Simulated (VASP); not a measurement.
# Mg3Zn (P1) in VASP: notebook

The runs below take Mg3Zn through single point, with PBEsol.

All numbers are computed with VASP 6.6.1; they aren't measurements. Logs are shortened: lines on timing, memory, paths and dates and some standing lists are left out, and cuts for length are marked.

## (1) The cell of the first run

The typed cell holds 4 atoms: a = 4.196 Å, b = 4.342 Å, c = 4.311 Å, α = 87.14°, β = 86.61°, γ = 91.17°.

## (2) Single point, PBEsol

INCAR reads:

```
SYSTEM = Mg3Zn
ALGO = Normal
EDIFF = 1E-6
ENCUT = 520
GGA = PS
ISIF = 2
ISMEAR = -1
LASPH = .TRUE.
LCHARG = .FALSE.
LREAL = .FALSE.
LWAVE = .FALSE.
NBANDS = 17
NELM = 100
PREC = Accurate
SIGMA = 0.1
```

KPOINTS reads:

```
k-points
0
G
  4 4 4
  0 0 0
```

POSCAR reads:

```
Mg3Zn
1.0
    4.1939667350     -0.0451650251      0.1263599006
   -0.0451650251      4.3400594143      0.1085903830
    0.1263599006      0.1085903830      4.3082565856
Mg Zn
3 1
Direct
    0.4994500000      0.4998300000      0.9967000000
    0.5040700000      0.9975000000      0.4879700000
    0.0024800000      0.4974600000      0.4995000000
    0.9960700000      0.9999500000      0.9980300000
```

Potentials or basis: VASP PAW PBE potentials, release 64 (Mg, Zn).

On the command line:

```bash
$ cat potpaw_PBE.64/Mg/POTCAR potpaw_PBE.64/Zn/POTCAR > POTCAR
$ mpirun -np 1 vasp_std > vasp.out
```

OUTCAR:

```text
SYSTEM = Mg3Zn
   EDIFF = 1E-6
   ENCUT = 520
   GGA = PS
   ISIF = 2
   ISMEAR = -1
   LASPH = .TRUE.
   LREAL = .FALSE.
   NELM = 100
   PREC = Accurate

 ion  position               nearest neighbor table
   1  0.499  0.500  0.997-   3 2.92   3 2.92   2 2.96   4 2.98   4 3.00   2 3.00   4 3.04   4 3.06
                             3 3.08   2 3.10   3 3.11   2 3.17
   2  0.504  0.998  0.488-   4 2.86   1 2.96   4 2.97   3 2.99   3 2.99   1 3.00   3 3.05   3 3.05
                             4 3.09   1 3.10   4 3.10   1 3.17
   3  0.002  0.497  0.499-   1 2.92   1 2.92   4 2.97   2 2.99   2 2.99   4 3.00   2 3.05   2 3.05
                             1 3.08   1 3.11   4 3.13   4 3.14
   4  0.996  1.000  0.998-   2 2.86   3 2.97   2 2.97   1 2.98   3 3.00   1 3.00   1 3.04   1 3.06
                             2 3.09   2 3.10   3 3.13   3 3.14

  LATTYP: Found a triclinic cell.
 ALAT       =     4.1961129249
 B/A-ratio  =     1.4535456117
 C/A-ratio  =     1.0274930701
 COS(alpha) =     0.0051724553
 COS(beta)  =     0.0591127826
 COS(gamma) =     0.7024970540

  Lattice vectors:

 A1 = (  -4.1939667350,   0.0451650251,  -0.1263599006)
 A2 = (  -4.2391317601,   4.3852244394,  -0.0177695176)
 A3 = (  -0.1263599006,  -0.1085903830,  -4.3082565856)

Analysis of symmetry for initial positions (statically):
=====================================================================
 Subroutine PRICEL returns:
 Original cell was already a primitive cell.

 Routine SETGRP: Setting up the symmetry group for a
 triclinic supercell.

 Subroutine GETGRP returns: Found  1 space group operations
 (whereof  1 operations were pure point group operations)
 out of a pool of  2 trial point group operations.

The static configuration has the point symmetry C_1 .

Analysis of symmetry for dynamics (positions and initial velocities):
=====================================================================
 Subroutine PRICEL returns:
 Original cell was already a primitive cell.

 Routine SETGRP: Setting up the symmetry group for a
 triclinic supercell.

 Subroutine GETGRP returns: Found  1 space group operations
 (whereof  1 operations were pure point group operations)
 out of a pool of  2 trial point group operations.

The dynamic configuration has the point symmetry C_1 .

 Subroutine INISYM returns: Found  1 space group operations
 (whereof  1 operations are pure point group operations),
 and found     1 'primitive' translations

----------------------------------------------------------------------------------------

                                     Primitive cell

  volume of cell :      78.2904

  direct lattice vectors                    reciprocal lattice vectors
     4.193966735 -0.045165025  0.126359901     0.238679340  0.002660659 -0.007067457
    -0.045165025  4.340059414  0.108590383     0.002660659  0.230586651 -0.005890014
     0.126359901  0.108590383  4.308256586    -0.007067457 -0.005890014  0.232468197

  length of vectors
     4.196112925  4.341652620  4.311476951     0.238798776  0.230677210  0.232650175

  position of ions in fractional coordinates (direct lattice)
     0.499450000  0.499830000  0.996700000
     0.504070000  0.997500000  0.487970000
     0.002480000  0.497460000  0.499500000
     0.996070000  0.999950000  0.998030000

  ion indices of the primitive-cell ions
   primitive index   ion index
                 1           1
                 2           2
                 3           3
                 4           4

----------------------------------------------------------------------------------------

 KPOINTS: k-points

Automatic generation of k-mesh.
 Grid dimensions read from file:
 generate k-points for:    4    4    4

 Generating k-lattice:

  Cartesian coordinates                     Fractional coordinates (reciprocal lattice)
     0.059669835  0.000665165 -0.001766864     0.250000000 -0.000000000  0.000000000
     0.000665165  0.057646663 -0.001472504    -0.000000000  0.250000000  0.000000000
    -0.001766864 -0.001472504  0.058117049     0.000000000  0.000000000  0.250000000

  Length of vectors
     0.059699694  0.057669303  0.058162544

  Shift w.r.t. Gamma in fractional coordinates (k-lattice)
     0.000000000  0.000000000  0.000000000

 Subroutine IBZKPT returns following result:
 ===========================================

 Found     36 irreducible k-points:

 Following reciprocal coordinates:
            Coordinates               Weight
  0.000000  0.000000  0.000000      1.000000
  0.250000 -0.000000 -0.000000      2.000000
  0.500000 -0.000000 -0.000000      1.000000
 -0.000000  0.250000 -0.000000      2.000000
  0.250000  0.250000  0.000000      2.000000
  0.500000  0.250000 -0.000000      2.000000
[... 16 lines left out ...]
 -0.000000 -0.250000  0.250000      2.000000
  0.250000 -0.250000  0.250000      2.000000
 [... further k-points ...]
   k-points           NKPTS =     36   k-points in BZ     NKDIM =     36   number of bands    NBANDS=     17
   number of dos      NEDOS =    301   number of ions     NIONS =      4
   total plane-waves  NPLWV =  32768
   dimension x,y,z NGX =    32 NGY =   32 NGZ =   32
   dimension x,y,z NGXF=    64 NGYF=   64 NGZF=   64
   ions per type =               3   1
   NGX,Y,Z   is equivalent  to a cutoff of  12.68, 12.25, 12.34 a.u.
   NGXF,Y,Z  is equivalent  to a cutoff of  25.36, 24.51, 24.68 a.u.
 SYSTEM =  Mg3Zn
   PREC   = accura    normal or accurate (medium, high low for compatibility)
   ISTART =      0    job   : 0-new  1-cont  2-samecut
   ICHARG =      2    charge: 1-file 2-atom 10-const
   ISPIN  =      1    spin polarized calculation?
   LNONCOLLINEAR =      F non collinear calculations
   LSORBIT =      F    spin-orbit coupling
   LASPH  =      T    aspherical Exc in radial PAW
   ENCUT  =  520.0 eV  38.22 Ry    6.18 a.u.   7.80  8.07  8.02*2*pi/ulx,y,z
   NELM   =    100;   NELMIN=  2; NELMDL= -5     # of ELM steps
   EDIFF  = 0.1E-05   stopping-criterion for ELM
   LREAL  =      F    real-space projection
   EDIFFG = 0.1E-04   stopping-criterion for IOM
   NSW    =      0    number of steps for IOM
   IBRION =     -1    ionic relax: 0-MD 1-quasi-New 2-CG
   NFREE  =      0    steps in history (QN), initial steepest desc. (CG)
   ISIF   =      2    stress and relaxation
   ISYM   =      2    0-nonsym 1-usesym 2-fastsym
   POTIM  = 0.5000    time-step for ionic-motion
   TEBEG  =    0.0;   TEEND  =   0.0 temperature during run
   PSTRESS=    0.0 pullay stress
   NELECT =      18.0000    total number of electrons
   NUPDOWN=      -1.0000    fix difference up-down
   EMIN   =  10.00;   EMAX   =-10.00  energy-range for DOS
   EFERMI =   0.00;   METHOD = LEGACY
   ISMEAR =    -1;   SIGMA  =   0.10  broadening in eV -4-tet -1-fermi 0-gaus
   EFERMI_NEDOS =   21; number of points for ismear=-14 and -15
   IALGO  =     38    algorithm
   IMIX   =      4    mixing-type and parameters
     AMIX     =   0.40;   BMIX     =  1.00
     AMIX_MAG =   1.60;   BMIX_MAG =  1.00
  volume/ion in A,a.u.               =      19.57       132.08
  Fermi-wavevector in a.u.,A,eV,Ry     =   1.002912  1.895229 13.685183  1.005833
  Thomas-Fermi vector in A             =   2.135430
   LORBIT       =      0    0 simple, 1 ext, 2 COOP (PROOUT), +10 PAW based schemes
   GGA     = PS    functional components
   LHFCALC =     F    Hartree Fock is set to
   AEXX    =    0.0000 exact exchange contribution
   IVDW    =     0    specifies the selected vdW correction
   LEPSILON=     F    determine dielectric tensor
   LRPA    =     F    only Hartree local field effects (RPA)
 non-spin polarized calculation
  energy-cutoff  :      520.00
  volume of cell :       78.29
 maximum number of plane-waves:      2118
   NGX = 15   NGY = 17   NGZ = 15

 number of electron      18.0000013 magnetization

 Free energy of the ion-electron system (eV)
  ---------------------------------------------------
  ext. energy  EPLUGINS =         0.00000000
  ---------------------------------------------------
  free energy    TOTEN  =        -6.83334348 eV

  energy without entropy =       -6.78817465  energy(sigma->0) =       -6.81075907

 E-fermi :   3.0316     XC(G=0):  -9.3869

 val. band max:        3.0229811444   @ k =   0.2500  -0.0000  -0.0000
 cond. band min:       3.1244415508   @ k =   0.2500   0.2500   0.5000
 fundamental gap:      0.1014604063
 Fermi energy:         3.0315986122

 k-point     1 :       0.0000    0.0000    0.0000
  band No.  band energies     occupation
      1      -4.9807      2.00000
      2      -4.2396      2.00000
      3      -4.2337      2.00000
      4      -4.1727      2.00000
      5      -4.1703      2.00000
      6      -4.1616      2.00000
[... 9 lines left out ...]
     16      10.1883      0.00000
     17      10.2940      0.00000

 k-point     2 :       0.2500   -0.0000   -0.0000
  band No.  band energies     occupation
      1      -4.4693      2.00000
      2      -4.2272      2.00000
      3      -4.2002      2.00000
      4      -4.1869      2.00000
      5      -4.1750      2.00000
      6      -4.1604      2.00000
[... 9 lines left out ...]
     16       9.3650      0.00000
     17       9.9739      0.00000

 k-point     3 :       0.5000   -0.0000   -0.0000
  band No.  band energies     occupation
      1      -4.2267      2.00000
      2      -4.2217      2.00000
      3      -4.2044      2.00000
      4      -4.2020      2.00000
      5      -4.1579      2.00000
      6      -3.0384      2.00000
[... 9 lines left out ...]
     16      10.8742      0.00000
     17      11.3239      0.00000

 k-point     4 :      -0.0000    0.2500   -0.0000
  band No.  band energies     occupation
      1      -4.5039      2.00000
      2      -4.2333      2.00000
      3      -4.1947      2.00000
      4      -4.1814      2.00000
      5      -4.1730      2.00000
      6      -4.1687      2.00000
[... 9 lines left out ...]
     16       9.3207      0.00000
     17      10.3328      0.00000

 k-point     5 :       0.2500    0.2500    0.0000
  band No.  band energies     occupation
      1      -4.2483      2.00000
      2      -4.2183      2.00000
      3      -4.1996      2.00000
      4      -4.1802      2.00000
      5      -4.1689      2.00000
      6      -3.8844      2.00000
[... 9 lines left out ...]
     16       9.1131      0.00000
     17       9.7156      0.00000

 k-point     6 :       0.5000    0.2500   -0.0000
  band No.  band energies     occupation
      1      -4.2508      2.00000
      2      -4.2150      2.00000
      3      -4.2079      2.00000
      4      -4.1751      2.00000
      5      -4.1540      2.00000
      6      -2.6094      2.00000
[... 9 lines left out ...]
     16       9.3075      0.00000
     17       9.8933      0.00000
[... 281 lines left out ...]
 k-point    21 :       0.5000    0.5000    0.2500
  band No.  band energies     occupation
      1      -4.2719      2.00000
      2      -4.2367      2.00000
      3      -4.2154      2.00000
      4      -4.1610      2.00000
      5      -4.1149      2.00000
      6      -1.1634      2.00000
[... 9 lines left out ...]
     16      11.5180      0.00000
     17      12.6365      0.00000

 k-point    22 :      -0.2500    0.5000    0.2500
  band No.  band energies     occupation
      1      -4.2457      2.00000
      2      -4.2194      2.00000
      3      -4.2079      2.00000
      4      -4.1777      2.00000
      5      -4.1478      2.00000
      6      -2.2285      2.00000
[... 9 lines left out ...]
     16      10.8739      0.00000
     17      11.6052      0.00000

 k-point    23 :      -0.0000   -0.2500    0.2500
  band No.  band energies     occupation
      1      -4.2505      2.00000
      2      -4.2105      2.00000
      3      -4.1972      2.00000
      4      -4.1805      2.00000
      5      -4.1724      2.00000
      6      -3.8897      2.00000
[... 9 lines left out ...]
     16       9.2047      0.00000
     17       9.7401      0.00000

 k-point    24 :       0.2500   -0.2500    0.2500
  band No.  band energies     occupation
      1      -4.2429      2.00000
      2      -4.2151      2.00000
      3      -4.1974      2.00000
      4      -4.1793      2.00000
      5      -4.1702      2.00000
      6      -3.4534      2.00000
[... 9 lines left out ...]
     16       9.1705      0.00000
     17      10.8635      0.00000

 [... further k-points ...]

------------------------ aborting loop because EDIFF is reached ----------------------------------------

  FORCE on cell =-STRESS in cart. coord.  units (eV):
  Direction    XX          YY          ZZ          XY          YZ          ZX
  --------------------------------------------------------------------------------------
  -------------------------------------------------------------------------------------
  Total        0.3297968      0.2406318      0.3126644      0.4872477     -0.9344204     -1.2047844
  in kB        6.7491430      4.9244204      6.3985352      9.9713032    -19.1224910    -24.6553685
  external PRESSURE =       6.0240329 kB  Pullay stress =       0.0000000 kB

 VOLUME and BASIS-vectors are now :
 -----------------------------------------------------------------------------
  energy-cutoff  :      520.00
  volume of cell :       78.29
      direct lattice vectors                 reciprocal lattice vectors
     4.193966735 -0.045165025  0.126359901     0.238679340  0.002660659 -0.007067457
    -0.045165025  4.340059414  0.108590383     0.002660659  0.230586651 -0.005890014
     0.126359901  0.108590383  4.308256586    -0.007067457 -0.005890014  0.232468197

 POSITION                                       TOTAL-FORCE (eV/Angst)
 -----------------------------------------------------------------------------------
      2.19804      2.25497      4.41143         0.006736     -0.001466     -0.049730
      2.13066      4.35943      2.27431        -0.062799      0.007647      0.129567
      0.05105      2.21313      2.20631        -0.020846      0.005526     -0.021106
      4.25843      4.40323      4.53422         0.076909     -0.011707     -0.058731
 -----------------------------------------------------------------------------------
    total drift:                               -0.000624     -0.000164      0.001241

  FREE ENERGIE OF THE ION-ELECTRON SYSTEM (eV)
  ---------------------------------------------------
  free  energy   TOTEN  =        -6.8333434786 eV

  energy  without entropy=       -6.7881746546  energy(sigma->0) =       -6.81075907
```

It took 23 s on 1 thread of Intel Xeon 6975P-C, shared host; peak memory 0.2 GiB.

What came out:

| Item | Value |
| --- | --- |
| Free energy | -6.8333 eV |
| Pressure | 0.6 GPa |
| Largest force | 0.144 eV/Å |
| Band gap on the k mesh | zero (band 9 reaches 4.54 eV, above the bottom of band 10 at 1.38 eV) |

Forces in eV/Å, atoms in the order of the input:
```
Mg   0.007 -0.001 -0.050
Mg  -0.063  0.008  0.130
Mg  -0.021  0.006 -0.021
Zn   0.077 -0.012 -0.059
```

Caveat: the k points lie up to 0.38 Å⁻¹ apart; the PAW data sets were made with another functional, which shifts forces and pressure a little.

(Part 1 of 2 ends here.)
